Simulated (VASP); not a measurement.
# GaAs: formation energy of Al on the Ga site, part 4 of 5

Wanted: what Al on the Ga site costs in GaAs and how the lattice relaxes round it. The start is a cell from a database of measured crystal structures.

VASP 6.6.1, plane waves and PAW; the level of theory is named at each step.

So far. Step 5 (Reference Ga): The run ended after 2 ionic steps, 0.000 eV below its first step, once forces and stress met EDIFFG = -0.02. Step 5 (Reference Ga): Energy at zero smearing: -13.35350 eV.

**6. Reference As**

This step: PBEsol; plane waves and PAW (As) (VASP 6.6.1).

System of this step: As. It takes space group R-3m (No. 166, trigonal). Conventional cell: a = 3.756 Å, b = 3.756 Å, c = 10.544 Å, α = 90.00°, β = 90.00°, γ = 120.00°. As has 3 As at 2.50 Å nearest.

As is not exchanged here; its energy serves the host's formation enthalpy.

INCAR reads:

```
SYSTEM = As
PREC = Normal
ENCUT = 300
EDIFF = 1E-05
NELM = 120
ISMEAR = 0
SIGMA = 0.1
LREAL = Auto
ALGO = Fast
GGA = PS
NBANDS = 11
LORBIT = 11
LWAVE = .FALSE.
LCHARG = .FALSE.
KPAR = 8
LASPH = .TRUE.
IBRION = 2
NSW = 25
ISIF = 3
EDIFFG = -0.02
POTIM = 0.4
```

POSCAR reads:

```
As
1.0
    3.6782193145     -1.8781913306      0.0000000000
    3.6782193145      1.8781913306      0.0000000000
    2.7191675635      0.0000000000      3.1085410986
As
2
Direct
    0.7740000000      0.7740000000      0.7740000000
    0.2260000000      0.2260000000      0.2260000000
```

KPOINTS reads:

```
Automatic mesh
0
Gamma
9 9 9
0 0 0
```

The projector-augmented-wave data sets are As (PBE family, release 64).

Started as:

```sh
> mpirun -np 8 vasp_std
```

Output:

```text
[banner, memory and clock lines left out]
running    8 mpi-ranks, on    1 nodes
 distrk:  each k-point on    1 cores,    8 groups
 distr:  one band on    1 cores,    1 groups

 POSCAR found type information on POSCAR As
 POSCAR found :  1 types and       2 ions
 [... a notice as in an earlier step ...]

 [... a notice as in an earlier step ...]

 [... a notice as in an earlier step ...]

 LDA part: xc-table for (Slater+PW92), standard interpolation
 POSCAR, INCAR and KPOINTS ok, starting setup
 FFT: planning ... GRIDC
 FFT: planning ... GRID_SOFT
 FFT: planning ... GRID
 WAVECAR not read
 entering main loop
       N       E                     dE             d eps       ncg     rms          rms(c)
DAV:   1     0.181579183946E+02    0.18158E+02   -0.31020E+03  1878   0.486E+02
DAV:   2    -0.925239260062E+01   -0.27410E+02   -0.26130E+02  2584   0.956E+01
DAV:   3    -0.102347670628E+02   -0.98237E+00   -0.97971E+00  2255   0.188E+01
DAV:   4    -0.102387368770E+02   -0.39698E-02   -0.39696E-02  2165   0.142E+00
DAV:   5    -0.102387479531E+02   -0.11076E-04   -0.11077E-04  2216   0.727E-02    0.348E+00
RMM:   6    -0.102153838890E+02    0.23364E-01   -0.46615E-03  1870   0.440E-01    0.209E+00
RMM:   7    -0.102026275340E+02    0.12756E-01   -0.11937E-02  1887   0.757E-01    0.668E-02
RMM:   8    -0.102026643274E+02   -0.36793E-04   -0.72779E-04  1870   0.214E-01    0.216E-02
RMM:   9    -0.102026815743E+02   -0.17247E-04   -0.79562E-05  1860   0.713E-02    0.161E-02
RMM:  10    -0.102026828456E+02   -0.12713E-05   -0.82686E-06  1306   0.224E-02
   1 F= -.10202683E+02 E0= -.10202166E+02  d E =-.102027E+02
 curvature:   0.00 expect dE= 0.000E+00 dE for cont linesearch  0.000E+00
 trial: gam= 0.00000 g(F)=  0.159E-01 g(S)=  0.443E-02 ort = 0.000E+00 (trialstep = 0.100E+01)
 search vector abs. value=  0.203E-01
 bond charge predicted
       N       E                     dE             d eps       ncg     rms          rms(c)
DAV:   1    -0.102124197013E+02   -0.97381E-02   -0.37084E-01  1927   0.340E+00    0.234E-01
RMM:   2    -0.102124697431E+02   -0.50042E-04   -0.15355E-02  1870   0.793E-01    0.170E-01
RMM:   3    -0.102119060950E+02    0.56365E-03   -0.17293E-03  1870   0.284E-01    0.449E-02
RMM:   4    -0.102118930553E+02    0.13040E-04   -0.14386E-04  1870   0.914E-02    0.185E-02
RMM:   5    -0.102118884362E+02    0.46191E-05   -0.22979E-05  1500   0.332E-02
   2 F= -.10211888E+02 E0= -.10211352E+02  d E =-.920559E-02
[...]
3 F= -.10211944E+02 E0= -.10211408E+02  d E =-.926110E-02
[...]
4 F= -.10216917E+02 E0= -.10216307E+02  d E =-.497337E-02
[...]
5 F= -.10220809E+02 E0= -.10220187E+02  d E =-.886500E-02
[...]
6 F= -.10224174E+02 E0= -.10223663E+02  d E =-.336522E-02
[...]
7 F= -.10225359E+02 E0= -.10224911E+02  d E =-.454992E-02
 curvature:  -2.05 expect dE=-0.195E-03 dE for cont linesearch -0.326E-04
 ZBRENT: extrapolating
 opt :   2.6725  next Energy=   -10.225389 (dE=-0.458E-02)
 bond charge predicted
       N       E                     dE             d eps       ncg     rms          rms(c)
DAV:   1    -0.102254242555E+02   -0.68398E-04   -0.44701E-03  2215   0.361E-01    0.341E-02
RMM:   2    -0.102254017852E+02    0.22470E-04   -0.17168E-04  1870   0.839E-02    0.184E-02
RMM:   3    -0.102253896776E+02    0.12108E-04   -0.30132E-05  1767   0.335E-02    0.431E-03
RMM:   4    -0.102253898241E+02   -0.14651E-06   -0.24349E-06  1048   0.114E-02
   8 F= -.10225390E+02 E0= -.10224949E+02  d E =-.458089E-02
 curvature:  -1.91 expect dE=-0.143E-03 dE for cont linesearch -0.167E-07
 trial: gam= 0.00969 g(F)=  0.156E-04 g(S)=  0.595E-04 ort =-0.659E-05 (trialstep = 0.159E+01)
 search vector abs. value=  0.754E-04
 reached required accuracy - stopping structural energy minimisation
```

It took 20 s on 8 MPI ranks of AMD EPYC 7R43, shared host; peak memory 0.79 GiB; 2.5 min of CPU time.

Parts of OUTCAR (step 6):

```text
   k-points           NKPTS =     85   k-points in BZ     NKDIM =     85   number of bands    NBANDS=     11

   ENCUT  =  300.0 eV  22.05 Ry    4.70 a.u.   5.83  5.83  5.83*2*pi/ulx,y,z

   NELECT =      10.0000    total number of electrons

 E-fermi :   5.5826

 k-point     1 :       0.0000    0.0000    0.0000
  band No.  band energies     occupation
      1      -9.5189      2.00000
      2       0.0625      2.00000
      3       3.2665      2.00000
      4       3.5380      2.00000
      5       3.5380      2.00000
      6       7.7197      0.00000
      7       8.7458      0.00000
      8       8.7458      0.00000
      9      12.0437      0.00000
     10      12.0437      0.00000
    ...

  Total        0.0297408      0.0332985      0.0329599     -0.0000000      0.0000000     -0.0010976
  in kB        1.1408785      1.2773524      1.2643621     -0.0000000      0.0000000     -0.0421051
  external PRESSURE =       1.2275310 kB  Pullay stress =       0.0000000 kB

 POSITION                                       TOTAL-FORCE (eV/Angst)
 -----------------------------------------------------------------------------------
      7.41276     -0.00000      2.28700        -0.013575      0.000000     -0.004188
      2.21831     -0.00000      0.68440         0.013575     -0.000000      0.004188
 -----------------------------------------------------------------------------------
    total drift:                               -0.000000     -0.000000     -0.000000

  FREE ENERGIE OF THE ION-ELECTRON SYSTEM (eV)
  ---------------------------------------------------
  free  energy   TOTEN  =       -10.2253898241 eV

  energy  without entropy=      -10.2245084794  energy(sigma->0) =      -10.22494915

[... 1 part as in an earlier step ...]

[... 15 further parts left out ...]
```

The gap is under twice the smearing width, so the edge states are partly filled and the run can't tell a small gap from a semimetal. The run keeps the 12 symmetry operations of its start, so it cannot find a distortion of lower symmetry.

Relaxation path:

```
step  energy less that of the first step (eV)  largest force (eV/Å)  pressure (GPa)  volume (Å³)
   1                                   0.0000                0.4537            0.92        42.95
   2                                  -0.0092                0.0612           -1.15        43.56
   3                                  -0.0093                0.0901           -1.08        43.52
   4                                  -0.0142                0.0315           -0.61        42.99
   5                                  -0.0181                0.0557            0.17        42.08
   6                                  -0.0215                0.0179            0.14        41.93
   7                                  -0.0227                0.0098            0.13        41.79
   8                                  -0.0227                0.0142            0.12        41.77
```

| conventional cell, symmetrised | before | after | change |
| --- | --- | --- | --- |
| a (Å) | 3.756 | 3.789 | +0.9 % |
| b (Å) | 3.756 | 3.789 | +0.9 % |
| c (Å) | 10.544 | 10.079 | -4.4 % |
| volume (Å³/atom) | 21.48 | 20.88 | -2.8 % |

The atoms that moved most (Å, as changes of fractional coordinates times the final cell):

| atom | dx | dy | dz | length |
| --- | --- | --- | --- | --- |
| As1 | -0.042 | 0.000 | -0.013 | 0.044 |
| As2 | 0.042 | 0.000 | 0.013 | 0.044 |

Final coordinates:

```
As
1.0
     3.53280   -1.89439   -0.05465
     3.53280    1.89439   -0.05465
     2.56548    0.00000    3.08069
As
2
Direct
  0.76967 0.76967 0.76967
  0.23033 0.23033 0.23033
```

This step gave:

| Item | Value |
| --- | --- |
| electronic cycles | 39 |
| electrons | 10 |
| free energy (TOTEN) | -10.23 eV |
| energy at zero smearing | -10.22 eV |
| Fermi energy | 5.583 eV |
| labelled metallic, from the levels on this mesh | no |
| gap on the k-mesh | 0.09560 eV |
| least direct gap on the k-mesh | 0.5991 eV |

The run ended after 8 ionic steps, 0.023 eV below its first step, once forces and stress met EDIFFG = -0.02.

Energy at zero smearing: -10.22495 eV.

(Continued in part 5 of 5.)

[Lines on the potential files, build, host, timing and source positions are cut from VASP's logs without a mark.]

[Logs are printed without paths, hosts, clocks, repeated set-up lines and the standing remarks that a program may print on its own settings, such as how far it seeks lower states.]

[Hosts, paths, dates, database ids (printed as entryN), source tags and the programs' standing remarks are cut or masked in the printed files.]

[In band tables of VASP the shares of atoms and orbitals are scaled to a sum of 1 inside the atoms' spheres.]

[Runs that stopped without an error message from VASP are left out.]
